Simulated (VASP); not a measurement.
# Ta2O5 (I4/mmm) in VASP: a series of runs

Runs on Ta2O5. Level: PBEsol. Tasks: single point.

All numbers are computed with VASP 6.6.1; they aren't measurements. Logs are shortened: lines on timing, memory, paths and dates and some standing lists are left out, and cuts for length are marked.

### 1 The cell of the first run

Symmetry: I4/mmm, No. 139, tetragonal system. The conventional cell has a = 5.241 Å, b = 5.241 Å, c = 9.577 Å, α = 90.00°, β = 90.00°, γ = 90.00°. Ta (site symmetry 4mm) has 5 O at 1.88 to 1.92 Å within 2.5 Å. O (site symmetry 4/mmm) has 2 Ta at 1.88 Å within 2.5 Å. Within 2.5 Å of O (site symmetry 2/m) lie 2 Ta at 1.92 Å.

### 2 Single point, PBEsol

INCAR

```
PREC     = Accurate       # precision mode
ENCUT    = 520            # plane-wave cutoff, eV
EDIFF    = 1E-6           # SCF threshold, eV
ISMEAR   = 0              # smearing method
SIGMA    = 0.02           # smearing width, eV
LREAL    = False          # projectors in reciprocal space
LASPH    = True           # aspherical terms in the spheres
NELM     = 60             # most SCF steps
ALGO     = Normal         # electronic algorithm
ISIF     = 2              # what is computed and relaxed
LWAVE    = False          # write WAVECAR
LCHARG   = True           # write CHGCAR
GGA      = PS             # functional
LELF     = True           # ELF
LVHAR    = True         
NBANDS   = 35             # bands
```

KPOINTS

```
Automatic mesh
0
Gamma
  8 8 8
```

POSCAR

```
Ta2O5
1.0
   -2.6205160423      2.6205160423      4.7884217886
    2.6205160423     -2.6205160423      4.7884217886
    2.6205160423      2.6205160423     -4.7884217886
Ta O
2 5
Direct
    0.1967529825      0.1967529825      0.0000000000
    0.8032470175      0.8032470175      0.0000000000
    0.0000000000      0.0000000000      0.0000000000
    0.5000000000      0.0000000000      0.0000000000
    0.0000000000      0.5000000000      0.0000000000
    0.0000000000      0.0000000000      0.5000000000
    0.5000000000      0.5000000000      0.5000000000
```

Potentials or basis: VASP PAW PBE potentials, release 64 (Ta_pv, O).

Launch:

```sh
$ cat potpaw_PBE.64/Ta_pv/POTCAR potpaw_PBE.64/O/POTCAR > POTCAR
$ mpirun -np 1 vasp_std > vasp.out
```

OUTCAR:

```text
PREC = Accurate
   ENCUT = 520
   EDIFF = 1E-6
   ISMEAR = 0
   LREAL = False
   LASPH = True
   NELM = 60
   ISIF = 2
   GGA = PS

 ion  position               nearest neighbor table
   1  0.197  0.197  0.000-   3 1.88   4 1.92   5 1.92   7 1.92   6 1.92
   2  0.803  0.803  0.000-   3 1.88   4 1.92   5 1.92   6 1.92   7 1.92
   3  0.000  0.000  0.000-   1 1.88   2 1.88
   4  0.500  0.000  0.000-   1 1.92   2 1.92
   5  0.000  0.500  0.000-   1 1.92   2 1.92
   6  0.000  0.000  0.500-   1 1.92   2 1.92
   7  0.500  0.500  0.500-   2 1.92   1 1.92

  LATTYP: Found a body centered tetragonal cell.
 ALAT       =     5.2410320846
 C/A-ratio  =     1.8272819976

  Lattice vectors:

 A1 = (  -2.6205160423,   2.6205160423,   4.7884217886)
 A2 = (   2.6205160423,  -2.6205160423,   4.7884217886)
 A3 = (   2.6205160423,   2.6205160423,  -4.7884217886)

Analysis of symmetry for initial positions (statically):
=====================================================================
 Subroutine PRICEL returns:
 Original cell was already a primitive cell.

 Routine SETGRP: Setting up the symmetry group for a
 body centered tetragonal supercell.

 Subroutine GETGRP returns: Found 16 space group operations
 (whereof 16 operations were pure point group operations)
 out of a pool of 16 trial point group operations.

The static configuration has the point symmetry D_4h.

Analysis of symmetry for dynamics (positions and initial velocities):
=====================================================================
 Subroutine PRICEL returns:
 Original cell was already a primitive cell.

 Routine SETGRP: Setting up the symmetry group for a
 body centered tetragonal supercell.

 Subroutine GETGRP returns: Found 16 space group operations
 (whereof 16 operations were pure point group operations)
 out of a pool of 16 trial point group operations.

The dynamic configuration has the point symmetry D_4h.

 Subroutine INISYM returns: Found 16 space group operations
 (whereof 16 operations are pure point group operations),
 and found     1 'primitive' translations

----------------------------------------------------------------------------------------

                                     Primitive cell

  volume of cell :     131.5304

  direct lattice vectors                    reciprocal lattice vectors
    -2.620516042  2.620516042  4.788421789     0.000000000  0.190802114  0.104418537
     2.620516042 -2.620516042  4.788421789     0.190802114  0.000000000  0.104418537
     2.620516042  2.620516042 -4.788421789     0.190802114  0.190802114  0.000000000

  length of vectors
     6.055013780  6.055013780  6.055013780     0.217505581  0.217505581  0.269834937

  position of ions in fractional coordinates (direct lattice)
     0.196752983  0.196752983  0.000000000
     0.803247017  0.803247017  0.000000000
     0.000000000  0.000000000  0.000000000
     0.500000000  0.000000000  0.000000000
     0.000000000  0.500000000  0.000000000
     0.000000000  0.000000000  0.500000000
     0.500000000  0.500000000  0.500000000

  ion indices of the primitive-cell ions
   primitive index   ion index
                 1           1
                 2           2
                 3           3
                 4           4
                 5           5
                 6           6
                 7           7

----------------------------------------------------------------------------------------

 KPOINTS: Automatic mesh

Automatic generation of k-mesh.
 Grid dimensions read from file:
 generate k-points for:    8    8    8

 Generating k-lattice:

  Cartesian coordinates                     Fractional coordinates (reciprocal lattice)
     0.000000000  0.023850264  0.013052317     0.125000000  0.000000000  0.000000000
     0.023850264  0.000000000  0.013052317     0.000000000  0.125000000  0.000000000
     0.023850264  0.023850264  0.000000000     0.000000000  0.000000000  0.125000000

  Length of vectors
     0.027188198  0.027188198  0.033729367

  Shift w.r.t. Gamma in fractional coordinates (k-lattice)
     0.000000000  0.000000000  0.000000000

 Subroutine IBZKPT returns following result:
 ===========================================

 Found     59 irreducible k-points:

 Following reciprocal coordinates:
            Coordinates               Weight
  0.000000  0.000000  0.000000      1.000000
  0.125000  0.000000  0.000000      8.000000
  0.250000  0.000000  0.000000      8.000000
  0.375000 -0.000000  0.000000      8.000000
  0.500000  0.000000  0.000000      4.000000
  0.125000  0.125000  0.000000      8.000000
[... 16 lines left out ...]
  0.250000  0.125000  0.125000     16.000000
  0.375000  0.125000  0.125000      8.000000
 [... further k-points ...]
   k-points           NKPTS =     59   k-points in BZ     NKDIM =     59   number of bands    NBANDS=     35
   number of dos      NEDOS =    301   number of ions     NIONS =      7
   total plane-waves  NPLWV = 110592
   dimension x,y,z NGX =    48 NGY =   48 NGZ =   48
   dimension x,y,z NGXF=    96 NGYF=   96 NGZF=   96
   ions per type =               2   5
   NGX,Y,Z   is equivalent  to a cutoff of  13.18, 13.18, 13.18 a.u.
   NGXF,Y,Z  is equivalent  to a cutoff of  26.36, 26.36, 26.36 a.u.
 SYSTEM =  unknown system
   PREC   = accura    normal or accurate (medium, high low for compatibility)
   ISTART =      0    job   : 0-new  1-cont  2-samecut
   ICHARG =      2    charge: 1-file 2-atom 10-const
   ISPIN  =      1    spin polarized calculation?
   LNONCOLLINEAR =      F non collinear calculations
   LSORBIT =      F    spin-orbit coupling
   LASPH  =      T    aspherical Exc in radial PAW
   ENCUT  =  520.0 eV  38.22 Ry    6.18 a.u.  11.26 11.26 11.26*2*pi/ulx,y,z
   NELM   =     60;   NELMIN=  2; NELMDL= -5     # of ELM steps
   EDIFF  = 0.1E-05   stopping-criterion for ELM
   LREAL  =      F    real-space projection
   EDIFFG = 0.1E-04   stopping-criterion for IOM
   NSW    =      0    number of steps for IOM
   IBRION =     -1    ionic relax: 0-MD 1-quasi-New 2-CG
   NFREE  =      0    steps in history (QN), initial steepest desc. (CG)
   ISIF   =      2    stress and relaxation
   ISYM   =      2    0-nonsym 1-usesym 2-fastsym
   POTIM  = 0.5000    time-step for ionic-motion
   TEBEG  =    0.0;   TEEND  =   0.0 temperature during run
   PSTRESS=    0.0 pullay stress
   NELECT =      52.0000    total number of electrons
   NUPDOWN=      -1.0000    fix difference up-down
   EMIN   =  10.00;   EMAX   =-10.00  energy-range for DOS
   EFERMI =   0.00;   METHOD = LEGACY
   ISMEAR =     0;   SIGMA  =   0.02  broadening in eV -4-tet -1-fermi 0-gaus
   EFERMI_NEDOS =   21; number of points for ismear=-14 and -15
   IALGO  =     38    algorithm
   IMIX   =      4    mixing-type and parameters
     AMIX     =   0.40;   BMIX     =  1.00
     AMIX_MAG =   1.60;   BMIX_MAG =  1.00
  volume/ion in A,a.u.               =      18.79       126.80
  Fermi-wavevector in a.u.,A,eV,Ry     =   1.201528  2.270559 19.642320  1.443670
  Thomas-Fermi vector in A             =   2.337334
   LORBIT       =      0    0 simple, 1 ext, 2 COOP (PROOUT), +10 PAW based schemes
   GGA     = PS    functional components
   LHFCALC =     F    Hartree Fock is set to
   AEXX    =    0.0000 exact exchange contribution
   IVDW    =     0    specifies the selected vdW correction
   LEPSILON=     F    determine dielectric tensor
   LRPA    =     F    only Hartree local field effects (RPA)
 non-spin polarized calculation
 Gauss-broadening in eV      SIGMA  =   0.02
  energy-cutoff  :      520.00
  volume of cell :      131.53
 maximum number of plane-waves:      3568
 NGX is ok and might be reduce to    48
   NGX = 23   NGY = 23   NGZ = 23

 number of electron      52.0000004 magnetization

 Free energy of the ion-electron system (eV)
  ---------------------------------------------------
  ext. energy  EPLUGINS =         0.00000000
  ---------------------------------------------------
  free energy    TOTEN  =       -70.07981722 eV

  energy without entropy =      -70.07981722  energy(sigma->0) =      -70.07981722

 E-fermi :   0.0274     XC(G=0):  -8.1928

 val. band max:       -0.1393718065   @ k =   0.0000   0.0000   0.0000
 cond. band min:       1.4562221993   @ k =   0.0000   0.0000   0.0000
 fundamental gap:      1.5955940058
 Fermi energy:         0.0273523525

 k-point     1 :       0.0000    0.0000    0.0000
  band No.  band energies     occupation
      1     -35.3936      2.00000
      2     -35.2838      2.00000
      3     -35.1452      2.00000
      4     -35.1452      2.00000
      5     -35.0284      2.00000
      6     -35.0284      2.00000
[... 27 lines left out ...]
     34       6.4870      0.00000
     35       6.4870      0.00000

 k-point     2 :       0.1250    0.0000    0.0000
  band No.  band energies     occupation
      1     -35.3933      2.00000
      2     -35.2851      2.00000
      3     -35.1408      2.00000
      4     -35.1403      2.00000
      5     -35.0329      2.00000
      6     -35.0327      2.00000
[... 27 lines left out ...]
     34       6.3216      0.00000
     35       6.5409      0.00000

 k-point     3 :       0.2500    0.0000    0.0000
  band No.  band energies     occupation
      1     -35.3924      2.00000
      2     -35.2880      2.00000
      3     -35.1283      2.00000
      4     -35.1268      2.00000
      5     -35.0456      2.00000
      6     -35.0451      2.00000
[... 27 lines left out ...]
     34       5.8940      0.00000
     35       6.5416      0.00000

 k-point     4 :       0.3750   -0.0000    0.0000
  band No.  band energies     occupation
      1     -35.3915      2.00000
      2     -35.2907      2.00000
      3     -35.1095      2.00000
      4     -35.1076      2.00000
      5     -35.0647      2.00000
      6     -35.0636      2.00000
[... 27 lines left out ...]
     34       5.3691      0.00000
     35       6.1555      0.00000

 k-point     5 :       0.5000    0.0000    0.0000
  band No.  band energies     occupation
      1     -35.3912      2.00000
      2     -35.2917      2.00000
      3     -35.0891      2.00000
      4     -35.0868      2.00000
      5     -35.0852      2.00000
      6     -35.0841      2.00000
[... 638 lines left out ...]
 k-point    22 :       0.1250    0.1250    0.1250
  band No.  band energies     occupation
      1     -35.3918      2.00000
      2     -35.2884      2.00000
      3     -35.1491      2.00000
      4     -35.0910      2.00000
      5     -35.0816      2.00000
      6     -35.0251      2.00000
[... 27 lines left out ...]
     34       6.2629      0.00000
     35       6.3584      0.00000

 k-point    23 :       0.2500    0.1250    0.1250
  band No.  band energies     occupation
      1     -35.3907      2.00000
      2     -35.2896      2.00000
      3     -35.1459      2.00000
      4     -35.1143      2.00000
      5     -35.0587      2.00000
      6     -35.0281      2.00000
[... 27 lines left out ...]
     34       5.9674      0.00000
     35       6.1478      0.00000

 k-point    24 :       0.3750    0.1250    0.1250
  band No.  band energies     occupation
      1     -35.3902      2.00000
      2     -35.2902      2.00000
      3     -35.1338      2.00000
      4     -35.1333      2.00000
      5     -35.0401      2.00000
      6     -35.0399      2.00000
[... 27 lines left out ...]
     34       5.5397      0.00000
     35       6.4029      0.00000

 [... further k-points ...]

------------------------ aborting loop because EDIFF is reached ----------------------------------------

  FORCE on cell =-STRESS in cart. coord.  units (eV):
  Direction    XX          YY          ZZ          XY          YZ          ZX
  --------------------------------------------------------------------------------------
  -------------------------------------------------------------------------------------
  Total        0.7939656      0.7939656      0.5077447      0.0000000      0.0000000      0.0000000
  in kB        9.6713309      9.6713309      6.1848612      0.0000000      0.0000000      0.0000000
  external PRESSURE =       8.5091743 kB  Pullay stress =       0.0000000 kB

 VOLUME and BASIS-vectors are now :
 -----------------------------------------------------------------------------
  energy-cutoff  :      520.00
  volume of cell :      131.53
      direct lattice vectors                 reciprocal lattice vectors
    -2.620516042  2.620516042  4.788421789     0.000000000  0.190802114  0.104418537
     2.620516042 -2.620516042  4.788421789     0.190802114  0.000000000  0.104418537
     2.620516042  2.620516042 -4.788421789     0.190802114  0.190802114  0.000000000

 POSITION                                       TOTAL-FORCE (eV/Angst)
 -----------------------------------------------------------------------------------
      0.00000      0.00000      1.88427        -0.000000     -0.000000     -0.008855
      0.00000      0.00000      7.69257         0.000000      0.000000      0.008855
      0.00000      0.00000      0.00000        -0.000000     -0.000000     -0.000000
     -1.31026      1.31026      2.39421        -0.000000     -0.000000      0.000000
      1.31026     -1.31026      2.39421        -0.000000     -0.000000     -0.000000
      1.31026      1.31026     -2.39421        -0.000000     -0.000000      0.000000
      1.31026      1.31026      2.39421        -0.000000     -0.000000      0.000000
 -----------------------------------------------------------------------------------
    total drift:                                0.000000      0.000000     -0.000000

  FREE ENERGIE OF THE ION-ELECTRON SYSTEM (eV)
  ---------------------------------------------------
  free  energy   TOTEN  =       -70.0798172198 eV

  energy  without entropy=      -70.0798172198  energy(sigma->0) =      -70.07981722
```

Run time: 5.9 min. Hardware: 1 thread of Intel Xeon Platinum 8259CL at 2.50GHz (Skylake/Cascade Lake), shared host; peak memory 0.44 GiB.

Results:

```
Free energy            : -70.0798 eV
Pressure               : 0.9 GPa
Largest force          : 0.009 eV/Å
Band gap on the k mesh : 1.60 eV
```

Forces in eV/Å, atoms in the order of the input:
```
Ta   0.000  0.000 -0.009
Ta   0.000  0.000  0.009
O    0.000  0.000  0.000
O    0.000  0.000  0.000
O    0.000  0.000  0.000
O    0.000  0.000  0.000
O    0.000  0.000  0.000
```

Stress tensor (GPa, compression positive):
```
0.97 0.00 0.00
0.00 0.97 0.00
0.00 0.00 0.62
```

Levels at points of the mesh, in eV from the valence-band top:
```
           k point  band 22  band 23  band 24  band 25  band 26  band 27  band 28  band 29  band 30  band 31
(0.00, 0.00, 0.00)    -2.02    -1.49    -1.18    -1.18     0.00     1.60     1.91     1.91     2.58     4.24
(0.50, 0.00, 0.00)    -2.75    -2.68    -2.10    -0.84    -0.82     3.00     3.66     4.07     4.09     4.57
(0.50, 0.50, 0.00)    -2.44    -2.26    -2.24    -2.21    -2.06     1.95     3.87     3.94     4.67     4.75
(0.50, 0.50, 0.50)    -2.30    -1.54    -1.24    -1.24     0.00     1.71     3.79     3.79     4.81     5.07
```

Caveat: the PAW data sets were made with another functional, which shifts forces and pressure a little; spin-orbit coupling is left out, which moves the levels of the heavy elements. A k mesh can miss the band edges.

### 3 Single point, PBEsol

INCAR

```
  PREC = Accurate
  ENCUT = 520
  EDIFF = 1E-6
  ISMEAR = 0
  SIGMA = 0.05
  LREAL = False
  LASPH = True
  NELM = 60
  ALGO = Normal
  ISIF = 2
  LWAVE = False
  LCHARG = False
  GGA = PS
  NBANDS = 35
```

KPOINTS

```
regular mesh
0
Gamma
  8 8 8
```

POSCAR is that of step 2.

Potentials or basis: VASP PAW PBE potentials, release 64 (Ta_pv, O).

Launch:

```sh
$ cat potpaw_PBE.64/Ta_pv/POTCAR potpaw_PBE.64/O/POTCAR > POTCAR
$ mpirun -np 1 vasp_std > vasp.out
```

OUTCAR:

```text
PREC = Accurate
   ENCUT = 520
   EDIFF = 1E-6
   ISMEAR = 0
   LREAL = False
   LASPH = True
   NELM = 60
   ISIF = 2
   GGA = PS

 ion  position               nearest neighbor table
   1  0.197  0.197  0.000-   3 1.88   4 1.92   5 1.92   7 1.92   6 1.92
   2  0.803  0.803  0.000-   3 1.88   4 1.92   5 1.92   6 1.92   7 1.92
   3  0.000  0.000  0.000-   1 1.88   2 1.88
   4  0.500  0.000  0.000-   1 1.92   2 1.92
   5  0.000  0.500  0.000-   1 1.92   2 1.92
   6  0.000  0.000  0.500-   1 1.92   2 1.92
   7  0.500  0.500  0.500-   2 1.92   1 1.92

[... 1121 lines left out ...]
  -------------------------------------------------------------------------------------
  Total        0.7939656      0.7939656      0.5077447      0.0000000      0.0000000      0.0000000
  in kB        9.6713310      9.6713310      6.1848614      0.0000000      0.0000000      0.0000000
  external PRESSURE =       8.5091744 kB  Pullay stress =       0.0000000 kB

 VOLUME and BASIS-vectors are now :
 -----------------------------------------------------------------------------
  energy-cutoff  :      520.00
  volume of cell :      131.53
      direct lattice vectors                 reciprocal lattice vectors
    -2.620516042  2.620516042  4.788421789     0.000000000  0.190802114  0.104418537
     2.620516042 -2.620516042  4.788421789     0.190802114  0.000000000  0.104418537
     2.620516042  2.620516042 -4.788421789     0.190802114  0.190802114  0.000000000

 POSITION                                       TOTAL-FORCE (eV/Angst)
 -----------------------------------------------------------------------------------
      0.00000      0.00000      1.88427         0.000000      0.000000     -0.008855
      0.00000      0.00000      7.69257        -0.000000     -0.000000      0.008855
      0.00000      0.00000      0.00000        -0.000000     -0.000000      0.000000
     -1.31026      1.31026      2.39421        -0.000000     -0.000000      0.000000
      1.31026     -1.31026      2.39421        -0.000000     -0.000000      0.000000
      1.31026      1.31026     -2.39421        -0.000000     -0.000000      0.000000
      1.31026      1.31026      2.39421        -0.000000     -0.000000      0.000000
 -----------------------------------------------------------------------------------
    total drift:                                0.000000      0.000000     -0.000000

  FREE ENERGIE OF THE ION-ELECTRON SYSTEM (eV)
  ---------------------------------------------------
  free  energy   TOTEN  =       -70.0798172198 eV

  energy  without entropy=      -70.0798172198  energy(sigma->0) =      -70.07981722
```

stdout:

```text
POSCAR found type information on POSCAR TaO
 POSCAR found :  2 types and       7 ions
 scaLAPACK will be used
 -----------------------------------------------------------------------------
|                                                                             |
|                                                                             |
|     You enforced a specific xc type in the INCAR file but a different       |
|     I HOPE YOU KNOW WHAT YOU ARE DOING!                                     |
|                                                                             |
 -----------------------------------------------------------------------------

 LDA part: xc-table for (Slater+PW92), standard interpolation
 POSCAR, INCAR and KPOINTS ok, starting setup
 FFT: planning ... GRIDC
 FFT: planning ... GRID_SOFT
 FFT: planning ... GRID
 WAVECAR not read
 entering main loop
```

It took 5.3 min on 1 thread of Intel Xeon Platinum 8259CL at 2.50GHz (Skylake/Cascade Lake), shared host; peak memory 0.44 GiB.

Results:

- Free energy: -70.0798 eV
- Pressure: 0.9 GPa
- Largest force: 0.009 eV/Å
- Band gap on the k mesh: 1.60 eV

Forces in eV/Å, atoms in the order of the input:
```
Ta   0.000  0.000 -0.009
Ta   0.000  0.000  0.009
O    0.000  0.000  0.000
O    0.000  0.000  0.000
O    0.000  0.000  0.000
O    0.000  0.000  0.000
O    0.000  0.000  0.000
```

Caveat: the PAW data sets were made with another functional, which shifts forces and pressure a little; spin-orbit coupling is left out, which moves the levels of the heavy elements.
